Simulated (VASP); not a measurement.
# CsCl (Fm-3m) in VASP: single point with HSE06

Aim: the single point of CsCl with HSE06.

All numbers are computed with VASP 6.6.1; they aren't measurements. Logs are shortened: lines on timing, memory, paths and dates and some standing lists are left out, and cuts for length are marked.

## (1) The cell of the first run

Symmetry: Fm-3m, No. 225, cubic system. The conventional cell has a = 7.041 Å, b = 7.041 Å, c = 7.041 Å, α = 90.00°, β = 90.00°, γ = 90.00°. Within 4.6 Å of Cs (site symmetry m-3m) lie 6 Cl at 3.52 Å. Cl (site symmetry m-3m) has 6 Cs at 3.52 Å within 4.6 Å.

## (2) Single point, HSE06

Contents of POSCAR:

```
CsCl
1.0
    0.0000000000      3.5203056848      3.5203056848
    3.5203056848      0.0000000000      3.5203056848
    3.5203056848      3.5203056848      0.0000000000
Cs Cl
1 1
Direct
    0.0000000000      0.0000000000      0.0000000000
    0.5000000000      0.5000000000      0.5000000000
```

Contents of INCAR.step1:

```
SYSTEM = CsCl
PREC = Accurate
ENCUT = 520
EDIFF = 1E-5
ISMEAR = 0
SIGMA = 0.02
LREAL = .False.
LASPH = .True.
NELM = 60
ALGO = Normal
ISIF = 2
LWAVE = .True.
LCHARG = .False.
GGA = PE
NBANDS = 15
LUSENCCL = .False.
```

Contents of INCAR.step2:

```
SYSTEM = CsCl
PREC = Accurate
ENCUT = 520
EDIFF = 1E-6
ISMEAR = 0
SIGMA = 0.02
LREAL = .False.
LASPH = .True.
NELM = 60
ALGO = Normal
ISIF = 2
LWAVE = .False.
LCHARG = .False.
GGA = PE
LHFCALC = .True.
HFSCREEN = 0.2079
PRECFOCK = Normal
ISTART = 1
NBANDS = 15
LUSENCCL = .False.
```

Contents of KPOINTS:

```
Automatic mesh
0
Gamma
  4 4 4
  0 0 0
```

Potentials or basis: VASP PAW PBE potentials, release 64 (Cs_sv, Cl).

Run with:

```console
cat potpaw_PBE.64/Cs_sv/POTCAR potpaw_PBE.64/Cl/POTCAR > POTCAR
cp INCAR.step1 INCAR
mpirun -np 1 vasp_std > vasp.out
cp INCAR.step2 INCAR
mpirun -np 1 vasp_std > vasp.out
```

OUTCAR:

```text
SYSTEM = CsCl
   PREC = Accurate
   ENCUT = 520
   EDIFF = 1E-6
   ISMEAR = 0
   LREAL = .False.
   LASPH = .True.
   NELM = 60
   ISIF = 2
   GGA = PE
   LHFCALC = .True.
   HFSCREEN = 0.2079
   PRECFOCK = Normal
   ISTART = 1

 ion  position               nearest neighbor table
   1  0.000  0.000  0.000-
   2  0.500  0.500  0.500-

  LATTYP: Found a face centered cubic cell.
 ALAT       =     7.0406113696

  Lattice vectors:

 A1 = (   0.0000000000,   3.5203056848,   3.5203056848)
 A2 = (   3.5203056848,   0.0000000000,   3.5203056848)
 A3 = (   3.5203056848,   3.5203056848,   0.0000000000)

Analysis of symmetry for initial positions (statically):
=====================================================================
 Subroutine PRICEL returns:
 Original cell was already a primitive cell.

 Routine SETGRP: Setting up the symmetry group for a
 face centered cubic supercell.

 Subroutine GETGRP returns: Found 48 space group operations
 (whereof 48 operations were pure point group operations)
 out of a pool of 48 trial point group operations.

The static configuration has the point symmetry O_h .

Analysis of symmetry for dynamics (positions and initial velocities):
=====================================================================
 Subroutine PRICEL returns:
 Original cell was already a primitive cell.

 Routine SETGRP: Setting up the symmetry group for a
 face centered cubic supercell.

 Subroutine GETGRP returns: Found 48 space group operations
 (whereof 48 operations were pure point group operations)
 out of a pool of 48 trial point group operations.

The dynamic configuration has the point symmetry O_h .

 Subroutine INISYM returns: Found 48 space group operations
 (whereof 48 operations are pure point group operations),
 and found     1 'primitive' translations

----------------------------------------------------------------------------------------

                                     Primitive cell

  volume of cell :      87.2511

  direct lattice vectors                    reciprocal lattice vectors
     0.000000000  3.520305685  3.520305685    -0.142033120  0.142033120  0.142033120
     3.520305685  0.000000000  3.520305685     0.142033120 -0.142033120  0.142033120
     3.520305685  3.520305685  0.000000000     0.142033120  0.142033120 -0.142033120

  length of vectors
     4.978464043  4.978464043  4.978464043     0.246008580  0.246008580  0.246008580

  position of ions in fractional coordinates (direct lattice)
     0.000000000  0.000000000  0.000000000
     0.500000000  0.500000000  0.500000000

  ion indices of the primitive-cell ions
   primitive index   ion index
                 1           1
                 2           2

----------------------------------------------------------------------------------------

 KPOINTS: Automatic mesh

Automatic generation of k-mesh.
 Grid dimensions read from file:
 generate k-points for:    4    4    4

 Generating k-lattice:

  Cartesian coordinates                     Fractional coordinates (reciprocal lattice)
    -0.035508280  0.035508280  0.035508280     0.250000000  0.000000000  0.000000000
     0.035508280 -0.035508280  0.035508280     0.000000000  0.250000000  0.000000000
     0.035508280  0.035508280 -0.035508280     0.000000000  0.000000000  0.250000000

  Length of vectors
     0.061502145  0.061502145  0.061502145

  Shift w.r.t. Gamma in fractional coordinates (k-lattice)
     0.000000000  0.000000000  0.000000000

 Subroutine IBZKPT returns following result:
 ===========================================

 Found      8 irreducible k-points:

 Following reciprocal coordinates:
            Coordinates               Weight
  0.000000  0.000000  0.000000      1.000000
  0.250000  0.000000  0.000000      8.000000
  0.500000  0.000000  0.000000      4.000000
  0.250000  0.250000  0.000000      6.000000
  0.500000  0.250000  0.000000     24.000000
 -0.250000  0.250000  0.000000     12.000000
  0.500000  0.500000  0.000000      3.000000
 -0.250000  0.500000  0.250000      6.000000
   k-points           NKPTS =      8   k-points in BZ     NKDIM =     64   number of bands    NBANDS=     15
   number of dos      NEDOS =    301   number of ions     NIONS =      2
   total plane-waves  NPLWV =  64000
   dimension x,y,z NGX =    40 NGY =   40 NGZ =   40
   dimension x,y,z NGXF=    80 NGYF=   80 NGZF=   80
   ions per type =               1   1
   NGX,Y,Z   is equivalent  to a cutoff of  13.36, 13.36, 13.36 a.u.
   NGXF,Y,Z  is equivalent  to a cutoff of  26.71, 26.71, 26.71 a.u.
 SYSTEM =  CsCl
   PREC   = accura    normal or accurate (medium, high low for compatibility)
   ISTART =      1    job   : 0-new  1-cont  2-samecut
   ICHARG =      0    charge: 1-file 2-atom 10-const
   ISPIN  =      1    spin polarized calculation?
   LNONCOLLINEAR =      F non collinear calculations
   LSORBIT =      F    spin-orbit coupling
   LASPH  =      T    aspherical Exc in radial PAW
   ENCUT  =  520.0 eV  38.22 Ry    6.18 a.u.   9.26  9.26  9.26*2*pi/ulx,y,z
   NELM   =     60;   NELMIN=  2; NELMDL=  0     # of ELM steps
   EDIFF  = 0.1E-05   stopping-criterion for ELM
   LREAL  =      F    real-space projection
   EDIFFG = 0.1E-04   stopping-criterion for IOM
   NSW    =      0    number of steps for IOM
   IBRION =     -1    ionic relax: 0-MD 1-quasi-New 2-CG
   NFREE  =      0    steps in history (QN), initial steepest desc. (CG)
   ISIF   =      2    stress and relaxation
   ISYM   =      3    0-nonsym 1-usesym 2-fastsym
   POTIM  = 0.5000    time-step for ionic-motion
   TEBEG  =    0.0;   TEEND  =   0.0 temperature during run
   PSTRESS=    0.0 pullay stress
   NELECT =      16.0000    total number of electrons
   NUPDOWN=      -1.0000    fix difference up-down
   EMIN   =  10.00;   EMAX   =-10.00  energy-range for DOS
   EFERMI =   0.00;   METHOD = LEGACY
   ISMEAR =     0;   SIGMA  =   0.02  broadening in eV -4-tet -1-fermi 0-gaus
   EFERMI_NEDOS =   21; number of points for ismear=-14 and -15
   IALGO  =     38    algorithm
   IMIX   =      1    mixing-type and parameters
     AMIX     =   0.40;   BMIX     =  1.00
     AMIX_MAG =   1.60;   BMIX_MAG =  1.00
  volume/ion in A,a.u.               =      43.63       294.40
  Fermi-wavevector in a.u.,A,eV,Ry     =   0.930089  1.757613 11.769928  0.865065
  Thomas-Fermi vector in A             =   2.056440
   LORBIT       =      0    0 simple, 1 ext, 2 COOP (PROOUT), +10 PAW based schemes
   GGA     = PE    functional components
   LHFCALC =     T    Hartree Fock is set to
   PRECFOCK=normal    Normal, Fast or Accurate (Low or Medium for compatibility)
   ENCUT4O =  -1.0   cutoff for four orbital integrals eV
   NKREDX  =     1    reduce k-point grid by
   NKREDY  =     1    reduce k-point grid by
   NKREDZ  =     1    reduce k-point grid by
   AEXX    =    0.2500 exact exchange contribution
   HFSCREEN=    0.2079 screening length (either q_TF or 0.3 A-1)
   HFSCREENC=   0.2079 screening length for correlation (either q_TF or 0.3 A-1)
   ENCUTFOCK=  -1.0 apply spherical cutoff to Coloumb kernel
   IVDW    =     0    specifies the selected vdW correction
   LEPSILON=     F    determine dielectric tensor
   LRPA    =     F    only Hartree local field effects (RPA)
 non-spin polarized calculation
 Gauss-broadening in eV      SIGMA  =   0.02
  energy-cutoff  :      520.00
  volume of cell :       87.25
 maximum number of plane-waves:      2397
 NGX is ok and might be reduce to    40
  NGX = 28; NGY = 28; NGZ = 28

 number of electron      15.9999999 magnetization

 Free energy of the ion-electron system (eV)
  ---------------------------------------------------
  ext. energy  EPLUGINS =         0.00000000
  ---------------------------------------------------
  free energy    TOTEN  =        -7.70879096 eV

  energy without entropy =       -7.70879096  energy(sigma->0) =       -7.70879096

 E-fermi :  -2.4115     XC(G=0):  -6.0053

 val. band max:       -2.5881363369   @ k =   0.5000   0.5000   0.0000
 cond. band min:       3.5283458087   @ k =   0.0000   0.0000   0.0000
 fundamental gap:      6.1164821457
 Fermi energy:        -2.4115268099

 k-point     1 :       0.0000    0.0000    0.0000
  band No.  band energies     occupation
      1     -22.7512      2.00000
      2     -15.5929      2.00000
      3      -8.4654      2.00000
      4      -8.4654      2.00000
      5      -8.4654      2.00000
      6      -2.6067      2.00000
      7      -2.6067      2.00000
      8      -2.6067      2.00000
      9       3.5283      0.00000
     10       5.7699      0.00000
     11       5.7699      0.00000
     12       5.7699      0.00000
     13       6.7472      0.00000
     14       6.7472      0.00000
     15       9.4210      0.00000

 k-point     2 :       0.2500    0.0000    0.0000
  band No.  band energies     occupation
      1     -22.7333      2.00000
      2     -15.6214      2.00000
      3      -8.5150      2.00000
      4      -8.4676      2.00000
      5      -8.4676      2.00000
      6      -2.9416      2.00000
      7      -2.7851      2.00000
      8      -2.7851      2.00000
      9       4.6885      0.00000
     10       5.6196      0.00000
     11       6.4488      0.00000
     12       6.4488      0.00000
     13       7.6007      0.00000
     14       7.6007      0.00000
     15      11.1277      0.00000
[... 77 lines left out ...]
      3      -8.8824      2.00000
      4      -8.6325      2.00000
      5      -8.6325      2.00000
      6      -2.6008      2.00000
      7      -2.5881      2.00000
      8      -2.5881      2.00000
      9       4.1684      0.00000
     10       6.0904      0.00000
     11       7.8085      0.00000
     12       7.8239      0.00000
     13       8.6012      0.00000
     14       9.1233      0.00000
     15       9.1233      0.00000

 k-point     8 :      -0.2500    0.5000    0.2500
  band No.  band energies     occupation
      1     -22.7060      2.00000
      2     -15.6158      2.00000
      3      -8.7588      2.00000
      4      -8.7588      2.00000
      5      -8.4840      2.00000
      6      -2.9894      2.00000
      7      -2.6140      2.00000
      8      -2.6140      2.00000
      9       5.5616      0.00000
     10       5.5616      0.00000
     11       6.8406      0.00000
     12       8.0179      0.00000
     13       8.9135      0.00000
     14       9.1536      0.00000
     15      10.5171      0.00000

------------------------ aborting loop because EDIFF is reached ----------------------------------------

  FORCE on cell =-STRESS in cart. coord.  units (eV):
  Direction    XX          YY          ZZ          XY          YZ          ZX
  --------------------------------------------------------------------------------------
  -------------------------------------------------------------------------------------
  Total       -0.0078408     -0.0078408     -0.0078408     -0.0000000     -0.0000000     -0.0000000
  in kB       -0.1439801     -0.1439801     -0.1439801     -0.0000000     -0.0000000     -0.0000000
  external PRESSURE =      -0.1439801 kB  Pullay stress =       0.0000000 kB

 VOLUME and BASIS-vectors are now :
 -----------------------------------------------------------------------------
  energy-cutoff  :      520.00
  volume of cell :       87.25
      direct lattice vectors                 reciprocal lattice vectors
     0.000000000  3.520305685  3.520305685    -0.142033120  0.142033120  0.142033120
     3.520305685  0.000000000  3.520305685     0.142033120 -0.142033120  0.142033120
     3.520305685  3.520305685  0.000000000     0.142033120  0.142033120 -0.142033120

 POSITION                                       TOTAL-FORCE (eV/Angst)
 -----------------------------------------------------------------------------------
      0.00000      0.00000      0.00000         0.000000     -0.000000      0.000000
      3.52031      3.52031      3.52031         0.000000      0.000000     -0.000000
 -----------------------------------------------------------------------------------
    total drift:                               -0.000003     -0.000004     -0.000004

  FREE ENERGIE OF THE ION-ELECTRON SYSTEM (eV)
  ---------------------------------------------------
  free  energy   TOTEN  =        -7.7087909630 eV

  energy  without entropy=       -7.7087909630  energy(sigma->0) =       -7.70879096
```

It took 7.4 min on 1 × NVIDIA H100 80GB with 1 thread of AMD EPYC 7R13 (Zen 3), shared host; peak memory 1.2 GiB.

What came out:

```
Free energy            : -7.7088 eV
Pressure               : 0.0 GPa
Band gap on the k mesh : 6.12 eV (least direct gap 6.13 eV)
```

Caveat: the PAW data sets were made with another functional, which shifts forces and pressure a little; spin-orbit coupling is left out, which moves the levels of the heavy elements. A k mesh can miss the band edges.
